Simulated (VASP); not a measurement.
# Na3Hg (R-3m) in VASP: single point with PBEsol

Aim: the single point of Na3Hg with PBEsol.

All numbers are computed with VASP 6.6.1; they aren't measurements. Logs are shortened: lines on timing, memory, paths and dates and some standing lists are left out, and cuts for length are marked.

## Step 1: The cell of the first run

It takes space group R-3m (No. 166, trigonal). The conventional cell has a = 5.376 Å, b = 5.376 Å, c = 13.203 Å, α = 90.00°, β = 90.00°, γ = 120.00°. Within 4.3 Å of Na (site symmetry -3m) lie 8 Na at 3.29 to 3.30 Å and 6 Hg at 3.80 Å. Within 4.3 Å of Na (site symmetry 3m) lie 4 Hg at 3.29 to 3.31 Å and 10 Na at 3.29 to 3.81 Å. Within 4.3 Å of Hg (site symmetry -3m) lie 14 Na at 3.29 to 3.80 Å.

## Step 2: Single point, PBEsol

INCAR

```
SYSTEM = Na3Hg
PREC = Accurate ; ENCUT = 500
EDIFF = 1E-6 ; ISMEAR = -1
SIGMA = 0.05 ; LREAL = .FALSE.
LASPH = .TRUE. ; NELM = 120
ALGO = Normal ; ISIF = 2
LWAVE = .FALSE. ; LCHARG = .FALSE.
GGA = PS ; NBANDS = 24
GGA_COMPAT = .FALSE.
```

KPOINTS

```
Automatic mesh
0
G
  5 5 5
  0 0 0
```

POSCAR

```
Na3Hg
1.0
    5.3852410000      0.0000000000      0.0000000000
    2.7020148528      4.6583190491      0.0000000000
    2.7020148528      1.5563804941      4.3906282148
Na Hg
3 1
Direct
    0.5000000000      0.5000000000      0.5000000000
    0.2503660000      0.2503660000      0.2503660000
    0.7496340000      0.7496340000      0.7496340000
    0.0000000000      0.0000000000      0.0000000000
```

Potentials or basis: VASP PAW PBE potentials, release 64 (Na_pv, Hg).

Launch:

```console
cat potpaw_PBE.64/Na_pv/POTCAR potpaw_PBE.64/Hg/POTCAR > POTCAR
mpirun -np 1 vasp_std > vasp.out
```

OUTCAR:

```text
SYSTEM = Na3Hg
   PREC = Accurate
   ENCUT = 500
   EDIFF = 1E-6
   ISMEAR = -1
   LREAL = .FALSE.
   LASPH = .TRUE.
   NELM = 120
   ISIF = 2
   GGA = PS

 ion  position               nearest neighbor table
   1  0.500  0.500  0.500-
   2  0.250  0.250  0.250-   4 3.29   4 3.29   4 3.29   4 3.31
   3  0.750  0.750  0.750-   4 3.29   4 3.29   4 3.29   4 3.31
   4  0.000  0.000  0.000-   3 3.29   2 3.29   3 3.29   2 3.29   3 3.29   2 3.29   3 3.31   2 3.31

  LATTYP: Found a trigonal (rhomboedric) cell.
 ALAT       =     5.3852410000
 COS(alpha) =     0.5017444628

  Lattice vectors:

 A1 = (   5.3852410000,   0.0000000000,   0.0000000000)
 A2 = (   2.7020148528,   4.6583190491,   0.0000000000)
 A3 = (   2.7020148528,   1.5563804941,   4.3906282148)

Analysis of symmetry for initial positions (statically):
=====================================================================
 Subroutine PRICEL returns:
 Original cell was already a primitive cell.

 Routine SETGRP: Setting up the symmetry group for a
 trigonal (rhombohedral) supercell.

 Subroutine GETGRP returns: Found 12 space group operations
 (whereof 12 operations were pure point group operations)
 out of a pool of 12 trial point group operations.

The static configuration has the point symmetry D_3d.

Analysis of symmetry for dynamics (positions and initial velocities):
=====================================================================
 Subroutine PRICEL returns:
 Original cell was already a primitive cell.

 Routine SETGRP: Setting up the symmetry group for a
 trigonal (rhombohedral) supercell.

 Subroutine GETGRP returns: Found 12 space group operations
 (whereof 12 operations were pure point group operations)
 out of a pool of 12 trial point group operations.

The dynamic configuration has the point symmetry D_3d.

 Subroutine INISYM returns: Found 12 space group operations
 (whereof 12 operations are pure point group operations),
 and found     1 'primitive' translations

----------------------------------------------------------------------------------------

                                     Primitive cell

  volume of cell :     110.1440

  direct lattice vectors                    reciprocal lattice vectors
     5.385241000  0.000000000  0.000000000     0.185692711 -0.107709338 -0.076095659
     2.702014853  4.658319049  0.000000000     0.000000000  0.214669710 -0.076095659
     2.702014853  1.556380494  4.390628215     0.000000000  0.000000000  0.227757840

  length of vectors
     5.385241000  5.385241000  5.385241000     0.227757840  0.227757840  0.227757840

  position of ions in fractional coordinates (direct lattice)
     0.500000000  0.500000000  0.500000000
     0.250366000  0.250366000  0.250366000
     0.749634000  0.749634000  0.749634000
     0.000000000  0.000000000  0.000000000

  ion indices of the primitive-cell ions
   primitive index   ion index
                 1           1
                 2           2
                 3           3
                 4           4

----------------------------------------------------------------------------------------

 KPOINTS: Automatic mesh

Automatic generation of k-mesh.
 Grid dimensions read from file:
 generate k-points for:    5    5    5

 Generating k-lattice:

  Cartesian coordinates                     Fractional coordinates (reciprocal lattice)
     0.037138542 -0.021541868 -0.015219132     0.200000000  0.000000000  0.000000000
     0.000000000  0.042933942 -0.015219132     0.000000000  0.200000000  0.000000000
     0.000000000  0.000000000  0.045551568     0.000000000  0.000000000  0.200000000

  Length of vectors
     0.045551568  0.045551568  0.045551568

  Shift w.r.t. Gamma in fractional coordinates (k-lattice)
     0.000000000  0.000000000  0.000000000

 Subroutine IBZKPT returns following result:
 ===========================================

 Found     19 irreducible k-points:

 Following reciprocal coordinates:
            Coordinates               Weight
  0.000000  0.000000  0.000000      1.000000
  0.200000 -0.000000  0.000000      6.000000
  0.400000  0.000000 -0.000000      6.000000
  0.200000  0.200000 -0.000000      6.000000
  0.400000  0.200000  0.000000     12.000000
 -0.400000  0.200000 -0.000000     12.000000
[... 11 lines left out ...]
  0.400000  0.400000  0.400000      2.000000
 -0.400000  0.400000  0.400000      6.000000
   k-points           NKPTS =     19   k-points in BZ     NKDIM =     19   number of bands    NBANDS=     24
   number of dos      NEDOS =    301   number of ions     NIONS =      4
   total plane-waves  NPLWV =  64000
   dimension x,y,z NGX =    40 NGY =   40 NGZ =   40
   dimension x,y,z NGXF=    80 NGYF=   80 NGZF=   80
   ions per type =               3   1
   NGX,Y,Z   is equivalent  to a cutoff of  12.35, 12.35, 12.35 a.u.
   NGXF,Y,Z  is equivalent  to a cutoff of  24.70, 24.70, 24.70 a.u.
 SYSTEM =  Na3Hg
   PREC   = accura    normal or accurate (medium, high low for compatibility)
   ISTART =      0    job   : 0-new  1-cont  2-samecut
   ICHARG =      2    charge: 1-file 2-atom 10-const
   ISPIN  =      1    spin polarized calculation?
   LNONCOLLINEAR =      F non collinear calculations
   LSORBIT =      F    spin-orbit coupling
   LASPH  =      T    aspherical Exc in radial PAW
   ENCUT  =  500.0 eV  36.75 Ry    6.06 a.u.   9.82  9.82  9.82*2*pi/ulx,y,z
   NELM   =    120;   NELMIN=  2; NELMDL= -5     # of ELM steps
   EDIFF  = 0.1E-05   stopping-criterion for ELM
   LREAL  =      F    real-space projection
   EDIFFG = 0.1E-04   stopping-criterion for IOM
   NSW    =      0    number of steps for IOM
   IBRION =     -1    ionic relax: 0-MD 1-quasi-New 2-CG
   NFREE  =      0    steps in history (QN), initial steepest desc. (CG)
   ISIF   =      2    stress and relaxation
   ISYM   =      2    0-nonsym 1-usesym 2-fastsym
   POTIM  = 0.5000    time-step for ionic-motion
   TEBEG  =    0.0;   TEEND  =   0.0 temperature during run
   PSTRESS=    0.0 pullay stress
   NELECT =      33.0000    total number of electrons
   NUPDOWN=      -1.0000    fix difference up-down
   EMIN   =  10.00;   EMAX   =-10.00  energy-range for DOS
   EFERMI =   0.00;   METHOD = LEGACY
   ISMEAR =    -1;   SIGMA  =   0.05  broadening in eV -4-tet -1-fermi 0-gaus
   EFERMI_NEDOS =   21; number of points for ismear=-14 and -15
   IALGO  =     38    algorithm
   IMIX   =      4    mixing-type and parameters
     AMIX     =   0.40;   BMIX     =  1.00
     AMIX_MAG =   1.60;   BMIX_MAG =  1.00
  volume/ion in A,a.u.               =      27.54       185.82
  Fermi-wavevector in a.u.,A,eV,Ry     =   1.095450  2.070100 16.327130  1.200010
  Thomas-Fermi vector in A             =   2.231774
   LORBIT       =      0    0 simple, 1 ext, 2 COOP (PROOUT), +10 PAW based schemes
   GGA     = PS    functional components
   LHFCALC =     F    Hartree Fock is set to
   AEXX    =    0.0000 exact exchange contribution
   IVDW    =     0    specifies the selected vdW correction
   LEPSILON=     F    determine dielectric tensor
   LRPA    =     F    only Hartree local field effects (RPA)
 non-spin polarized calculation
  energy-cutoff  :      500.00
  volume of cell :      110.14
 maximum number of plane-waves:      2815
   NGX = 19   NGY = 19   NGZ = 19

 number of electron      32.9999983 magnetization

 Free energy of the ion-electron system (eV)
  ---------------------------------------------------
  ext. energy  EPLUGINS =         0.00000000
  ---------------------------------------------------
  free energy    TOTEN  =        -5.27976138 eV

  energy without entropy =       -5.25261845  energy(sigma->0) =       -5.26618991

 E-fermi :   1.2933     XC(G=0):  -8.0378

 val. band max:        1.2914312699   @ k =  -0.2000   0.4000   0.2000
 cond. band min:       1.2940573421   @ k =  -0.4000   0.4000   0.2000
 fundamental gap:      0.0026260722
 Fermi energy:         1.2932861218

 k-point     1 :       0.0000    0.0000    0.0000
  band No.  band energies     occupation
      1     -23.4735      2.00000
      2     -23.4735      2.00000
      3     -23.4735      2.00000
      4     -23.1201      2.00000
      5     -23.1200      2.00000
      6     -23.1200      2.00000
[... 16 lines left out ...]
     23       6.9640      0.00000
     24       6.9641      0.00000

 k-point     2 :       0.2000   -0.0000    0.0000
  band No.  band energies     occupation
      1     -23.4738      2.00000
      2     -23.4738      2.00000
      3     -23.4737      2.00000
      4     -23.1185      2.00000
      5     -23.1185      2.00000
      6     -23.1179      2.00000
[... 16 lines left out ...]
     23       6.1979      0.00000
     24       6.3490      0.00000

 k-point     3 :       0.4000    0.0000   -0.0000
  band No.  band energies     occupation
      1     -23.4743      2.00000
      2     -23.4743      2.00000
      3     -23.4739      2.00000
      4     -23.1147      2.00000
      5     -23.1147      2.00000
      6     -23.1144      2.00000
[... 16 lines left out ...]
     23       7.6943      0.00000
     24       7.7212      0.00000

 k-point     4 :       0.2000    0.2000   -0.0000
  band No.  band energies     occupation
      1     -23.4742      2.00000
      2     -23.4742      2.00000
      3     -23.4732      2.00000
      4     -23.1196      2.00000
      5     -23.1195      2.00000
      6     -23.1143      2.00000
[... 16 lines left out ...]
     23       6.8908      0.00000
     24       7.4484      0.00000

 k-point     5 :       0.4000    0.2000    0.0000
  band No.  band energies     occupation
      1     -23.4747      2.00000
      2     -23.4746      2.00000
      3     -23.4733      2.00000
      4     -23.1182      2.00000
      5     -23.1177      2.00000
      6     -23.1169      2.00000
[... 16 lines left out ...]
     23       7.3545      0.00000
     24       8.4600      0.00000

 k-point     6 :      -0.4000    0.2000   -0.0000
  band No.  band energies     occupation
      1     -23.4747      2.00000
      2     -23.4744      2.00000
      3     -23.4740      2.00000
      4     -23.1197      2.00000
      5     -23.1160      2.00000
      6     -23.1139      2.00000
[... 16 lines left out ...]
     23       7.4719      0.00000
     24       7.4800      0.00000
[... 244 lines left out ...]
 k-point    16 :      -0.2000    0.4000    0.2000
  band No.  band energies     occupation
      1     -23.4753      2.00000
      2     -23.4744      2.00000
      3     -23.4736      2.00000
      4     -23.1217      2.00000
      5     -23.1193      2.00000
      6     -23.1138      2.00000
[... 16 lines left out ...]
     23       8.2688      0.00000
     24       8.6292      0.00000

 k-point    17 :      -0.4000   -0.4000    0.2000
  band No.  band energies     occupation
      1     -23.4753      2.00000
      2     -23.4752      2.00000
      3     -23.4730      2.00000
      4     -23.1235      2.00000
      5     -23.1179      2.00000
      6     -23.1171      2.00000
[... 16 lines left out ...]
     23       7.9558      0.00000
     24       9.0136      0.00000

 k-point    18 :       0.4000    0.4000    0.4000
  band No.  band energies     occupation
      1     -23.4743      2.00000
      2     -23.4743      2.00000
      3     -23.4739      2.00000
      4     -23.1146      2.00000
      5     -23.1146      2.00000
      6     -23.1144      2.00000
[... 16 lines left out ...]
     23       7.7019      0.00000
     24       7.7019      0.00000

 k-point    19 :      -0.4000    0.4000    0.4000
  band No.  band energies     occupation
      1     -23.4747      2.00000
      2     -23.4744      2.00000
      3     -23.4739      2.00000
      4     -23.1197      2.00000
      5     -23.1160      2.00000
      6     -23.1139      2.00000
[... 16 lines left out ...]
     23       7.4693      0.00000
     24       7.4844      0.00000

------------------------ aborting loop because EDIFF is reached ----------------------------------------

  FORCE on cell =-STRESS in cart. coord.  units (eV):
  Direction    XX          YY          ZZ          XY          YZ          ZX
  --------------------------------------------------------------------------------------
  -------------------------------------------------------------------------------------
  Total       -0.0188339     -0.0056259     -0.0023412     -0.0113854     -0.0046332     -0.0080437
  in kB       -0.2739613     -0.0818354     -0.0340549     -0.1656141     -0.0673957     -0.1170049
  external PRESSURE =      -0.1299505 kB  Pullay stress =       0.0000000 kB

 VOLUME and BASIS-vectors are now :
 -----------------------------------------------------------------------------
  energy-cutoff  :      500.00
  volume of cell :      110.14
      direct lattice vectors                 reciprocal lattice vectors
     5.385241000  0.000000000  0.000000000     0.185692711 -0.107709338 -0.076095659
     2.702014853  4.658319049  0.000000000     0.000000000  0.214669710 -0.076095659
     2.702014853  1.556380494  4.390628215     0.000000000  0.000000000  0.227757840

 POSITION                                       TOTAL-FORCE (eV/Angst)
 -----------------------------------------------------------------------------------
      5.39464      3.10735      2.19531        -0.000000     -0.000000      0.000000
      2.70127      1.55595      1.09926        -0.004771     -0.002748     -0.001942
      8.08800      4.65875      3.29136         0.004771      0.002748      0.001942
      0.00000      0.00000      0.00000         0.000000     -0.000000      0.000000
 -----------------------------------------------------------------------------------
    total drift:                               -0.000000     -0.000000     -0.000000

  FREE ENERGIE OF THE ION-ELECTRON SYSTEM (eV)
  ---------------------------------------------------
  free  energy   TOTEN  =        -5.2797613793 eV

  energy  without entropy=       -5.2526184503  energy(sigma->0) =       -5.26618991
```

It took 40 s on 1 thread of Intel Xeon 8481C, shared host; peak memory 0.25 GiB.

Results:

```
Free energy            : -5.2798 eV
Pressure               : 0.0 GPa
Largest force          : 0.006 eV/Å
Band gap on the k mesh : zero (an odd number of electrons rules out a gap without spin polarisation)
```

Forces in eV/Å, atoms in the order of the input:
```
Na   0.000  0.000  0.000
Na  -0.005 -0.003 -0.002
Na   0.005  0.003  0.002
Hg   0.000  0.000  0.000
```

Caveat: the PAW data sets were made with another functional, which shifts forces and pressure a little; spin-orbit coupling is left out, which moves the levels of the heavy elements.
